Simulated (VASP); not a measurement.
# TaAgO3 (P4/mmm) in VASP: further runs

TaAgO3 is run at these levels: PBEsol; tasks: single point.

Everything below comes from runs of VASP 6.6.1. Logs are shortened: lines on timing, memory, paths and dates and some standing lists are left out, and cuts for length are marked.

### Step 1. The cell of the first run

The structure is tetragonal, space group P4/mmm (No. 123). The conventional cell has a = 3.563 Å, b = 3.563 Å, c = 5.038 Å, α = 90.00°, β = 90.00°, γ = 90.00°. Ta (site symmetry 4/mmm) has 4 O at 1.78 Å within 2.4 Å. Within 3.3 Å of Ag (site symmetry 4/mmm) lie 12 O at 2.52 to 3.09 Å. Within 3.3 Å of O (site symmetry 4/mmm) lie 2 Ta at 2.52 Å and 4 Ag at 2.52 Å and 8 O at 3.09 Å. Within 2.4 Å of O (site symmetry mmm) lie 2 Ta at 1.78 Å.

### Step 2. Single point, PBEsol

INCAR

```
SYSTEM = TaAgO3
PREC     = Accurate       ! precision mode
ENCUT    = 520            ! plane-wave cutoff, eV
EDIFF    = 1E-6           ! SCF threshold, eV
ISMEAR   = 0              ! smearing method
SIGMA    = 0.05           ! smearing width, eV
LREAL    = .False.        ! projectors in reciprocal space
LASPH    = .True.         ! aspherical terms in the spheres
NELM     = 60             ! most SCF steps
ALGO     = Fast           ! electronic algorithm
ISIF     = 2              ! what is computed and relaxed
LWAVE    = .False.        ! write WAVECAR
LCHARG   = .False.        ! write CHGCAR
GGA      = PS             ! functional
NBANDS   = 28             ! bands
```

KPOINTS

```
Automatic mesh
0
Gamma
  8 8 8
  0 0 0
```

POSCAR

```
TaAgO3
1.0
    3.5632129773      0.0000000000      0.0000000000
    0.0000000000      3.5632129773      0.0000000000
    0.0000000000      0.0000000000      5.0383831499
Ta Ag O
1 1 3
Direct
    0.0000000000      0.0000000000      0.0000000000
    0.5000000000      0.5000000000      0.5000000000
    0.0000000000      0.0000000000      0.5000000000
    0.0000000000      0.5000000000      0.0000000000
    0.5000000000      0.0000000000      0.0000000000
```

Potentials or basis: VASP PAW PBE potentials, release 64 (Ta_pv, Ag, O).

Run with:

```
$ cat potpaw_PBE.64/Ta_pv/POTCAR potpaw_PBE.64/Ag/POTCAR potpaw_PBE.64/O/POTCAR > POTCAR
$ mpirun -np 1 vasp_std > vasp.out
```

OUTCAR:

```text
SYSTEM = TaAgO3
   PREC = Accurate
   ENCUT = 520
   EDIFF = 1E-6
   ISMEAR = 0
   LREAL = .False.
   LASPH = .True.
   NELM = 60
   ISIF = 2
   GGA = PS

 ion  position               nearest neighbor table
   1  0.000  0.000  0.000-   4 1.78   5 1.78   4 1.78   5 1.78   3 2.52   3 2.52   2 3.56   2 3.56
                             2 3.56   2 3.56   2 3.56   2 3.56   2 3.56   2 3.56
   2  0.500  0.500  0.500-   3 2.52   3 2.52   3 2.52   3 2.52   1 3.56   1 3.56   1 3.56   1 3.56
                             1 3.56   1 3.56   1 3.56   1 3.56
   3  0.000  0.000  0.500-   1 2.52   1 2.52   2 2.52   2 2.52   2 2.52   2 2.52
   4  0.000  0.500  0.000-   1 1.78   1 1.78
   5  0.500  0.000  0.000-   1 1.78   1 1.78

  LATTYP: Found a simple tetragonal cell.
 ALAT       =     3.5632129773
 C/A-ratio  =     1.4140000000

  Lattice vectors:

 A1 = (   3.5632129773,   0.0000000000,   0.0000000000)
 A2 = (   0.0000000000,   3.5632129773,   0.0000000000)
 A3 = (   0.0000000000,   0.0000000000,   5.0383831499)

Analysis of symmetry for initial positions (statically):
=====================================================================
 Subroutine PRICEL returns:
 Original cell was already a primitive cell.

 Routine SETGRP: Setting up the symmetry group for a
 simple tetragonal supercell.

 Subroutine GETGRP returns: Found 16 space group operations
 (whereof 16 operations were pure point group operations)
 out of a pool of 16 trial point group operations.

The static configuration has the point symmetry D_4h.

Analysis of symmetry for dynamics (positions and initial velocities):
=====================================================================
 Subroutine PRICEL returns:
 Original cell was already a primitive cell.

 Routine SETGRP: Setting up the symmetry group for a
 simple tetragonal supercell.

 Subroutine GETGRP returns: Found 16 space group operations
 (whereof 16 operations were pure point group operations)
 out of a pool of 16 trial point group operations.

The dynamic configuration has the point symmetry D_4h.

 Subroutine INISYM returns: Found 16 space group operations
 (whereof 16 operations are pure point group operations),
 and found     1 'primitive' translations

----------------------------------------------------------------------------------------

                                     Primitive cell

  volume of cell :      63.9698
[... 96 lines left out ...]
   LREAL  =      F    real-space projection
   EDIFFG = 0.1E-04   stopping-criterion for IOM
   NSW    =      0    number of steps for IOM
   IBRION =     -1    ionic relax: 0-MD 1-quasi-New 2-CG
   NFREE  =      0    steps in history (QN), initial steepest desc. (CG)
   ISIF   =      2    stress and relaxation
   ISYM   =      2    0-nonsym 1-usesym 2-fastsym
   POTIM  = 0.5000    time-step for ionic-motion
   TEBEG  =    0.0;   TEEND  =   0.0 temperature during run
   PSTRESS=    0.0 pullay stress
   NELECT =      40.0000    total number of electrons
   NUPDOWN=      -1.0000    fix difference up-down
   EMIN   =  10.00;   EMAX   =-10.00  energy-range for DOS
   EFERMI =   0.00;   METHOD = LEGACY
   ISMEAR =     0;   SIGMA  =   0.05  broadening in eV -4-tet -1-fermi 0-gaus
   EFERMI_NEDOS =   21; number of points for ismear=-14 and -15
   IALGO  =     68    algorithm
   IMIX   =      4    mixing-type and parameters
     AMIX     =   0.40;   BMIX     =  1.00
     AMIX_MAG =   1.60;   BMIX_MAG =  1.00
  volume/ion in A,a.u.               =      12.79        86.34
  Fermi-wavevector in a.u.,A,eV,Ry     =   1.399920  2.645465 26.664374  1.959776
  Thomas-Fermi vector in A             =   2.522932
   LORBIT       =      0    0 simple, 1 ext, 2 COOP (PROOUT), +10 PAW based schemes
   GGA     = PS    functional components
   LHFCALC =     F    Hartree Fock is set to
   AEXX    =    0.0000 exact exchange contribution
   IVDW    =     0    specifies the selected vdW correction
   LEPSILON=     F    determine dielectric tensor
   LRPA    =     F    only Hartree local field effects (RPA)
 non-spin polarized calculation
 RMM-DIIS sequential band-by-band and
 Gauss-broadening in eV      SIGMA  =   0.05
  energy-cutoff  :      520.00
  volume of cell :       63.97
 maximum number of plane-waves:      1752
 NGX is ok and might be reduce to    28
   NGX = 13   NGY = 13   NGZ = 19

 number of electron      40.0000014 magnetization

 Free energy of the ion-electron system (eV)
  ---------------------------------------------------
  ext. energy  EPLUGINS =         0.00000000
  ---------------------------------------------------
  free energy    TOTEN  =       -37.36941335 eV

  energy without entropy =      -37.36918643  energy(sigma->0) =      -37.36929989

 E-fermi :   4.6247     XC(G=0): -11.4827

 val. band max:        4.6007541200   @ k =   0.5000   0.0000   0.2500
 cond. band min:       4.6992503036   @ k =   0.5000   0.0000   0.1250
 fundamental gap:      0.0984961836
 Fermi energy:         4.6246777093

 k-point     1 :       0.0000    0.0000    0.0000
  band No.  band energies     occupation
      1     -31.3421      2.00000
      2     -31.3421      2.00000
      3     -31.0088      2.00000
      4     -16.1177      2.00000
      5     -15.5889      2.00000
      6     -12.5619      2.00000
[... 733 lines left out ...]
     27      11.9566      0.00000
     28      15.3105      0.00000

 [... further k-points ...]

------------------------ aborting loop because EDIFF is reached ----------------------------------------

  FORCE on cell =-STRESS in cart. coord.  units (eV):
  Direction    XX          YY          ZZ          XY          YZ          ZX
  --------------------------------------------------------------------------------------
  -------------------------------------------------------------------------------------
  Total       24.2955830     24.2955830    -10.1424135      0.0000000      0.0000000      0.0000000
  in kB      608.5036020    608.5036020   -254.0253994      0.0000000      0.0000000      0.0000000
  external PRESSURE =     320.9939349 kB  Pullay stress =       0.0000000 kB

 VOLUME and BASIS-vectors are now :
 -----------------------------------------------------------------------------
  energy-cutoff  :      520.00
  volume of cell :       63.97
      direct lattice vectors                 reciprocal lattice vectors
     3.563212977  0.000000000  0.000000000     0.280645588  0.000000000  0.000000000
     0.000000000  3.563212977  0.000000000     0.000000000  0.280645588  0.000000000
     0.000000000  0.000000000  5.038383150     0.000000000  0.000000000  0.198476370

 POSITION                                       TOTAL-FORCE (eV/Angst)
 -----------------------------------------------------------------------------------
      0.00000      0.00000      0.00000         0.000000      0.000000      0.000000
      1.78161      1.78161      2.51919         0.000000      0.000000      0.000000
      0.00000      0.00000      2.51919         0.000000      0.000000      0.000000
      0.00000      1.78161      0.00000         0.000000      0.000000      0.000000
      1.78161      0.00000      0.00000         0.000000      0.000000      0.000000
 -----------------------------------------------------------------------------------
    total drift:                                0.000000      0.000000     -0.000000

  FREE ENERGIE OF THE ION-ELECTRON SYSTEM (eV)
  ---------------------------------------------------
  free  energy   TOTEN  =       -37.3694133486 eV

  energy  without entropy=      -37.3691864258  energy(sigma->0) =      -37.36929989
```

stdout:

```text
POSCAR found type information on POSCAR TaAgO
 POSCAR found :  3 types and       5 ions
 scaLAPACK will be used
 -----------------------------------------------------------------------------
|                                                                             |
|                                                                             |
|     You enforced a specific xc type in the INCAR file but a different       |
|     I HOPE YOU KNOW WHAT YOU ARE DOING!                                     |
|                                                                             |
 -----------------------------------------------------------------------------

 LDA part: xc-table for (Slater+PW92), standard interpolation
 POSCAR, INCAR and KPOINTS ok, starting setup
 FFT: planning ... GRIDC
 FFT: planning ... GRID_SOFT
 FFT: planning ... GRID
 WAVECAR not read
 entering main loop
```

It took 4 min on 1 thread of Oxide Virtual Turin-like, shared host; peak memory 0.24 GiB.

Results:

```yaml
Free_energy: -37.3694 eV
Pressure: 32.1 GPa
Band_gap_on_the_k_mesh: zero (bands 20 and 21 overlap by 0.84 eV)
```

Levels at points of the mesh, in eV from the Fermi level:
```
           k point  band 17  band 18  band 19  band 20  band 21  band 22  band 23  band 24
(0.00, 0.00, 0.00)    -2.43    -2.42    -2.11    -2.11    -0.70     0.66     0.66     0.71
(0.50, 0.00, 0.00)    -2.35    -1.82    -1.58     0.14     0.61     1.09     4.55     4.74
(0.50, 0.50, 0.00)    -2.46    -2.24    -2.16    -1.75     1.93     3.71     5.16     5.16
(0.00, 0.00, 0.50)    -2.42    -2.40    -2.33    -2.33     0.67     1.08     1.08     1.92
(0.50, 0.00, 0.50)    -2.30    -2.19    -1.57    -0.11     1.29     4.46     4.72     5.14
(0.50, 0.50, 0.50)    -2.65    -2.24    -2.09    -1.82     2.74     4.92     5.34     5.34
```

Caveat: the stress differs along the axes, from -25 to 61 GPa; the PAW data sets were made with another functional, which shifts forces and pressure a little; spin-orbit coupling is left out, which moves the levels of the heavy elements.

(Part 1 of 2 ends here.)

The gap in the log of VASP goes by the Fermi energy; the results here count the filled bands.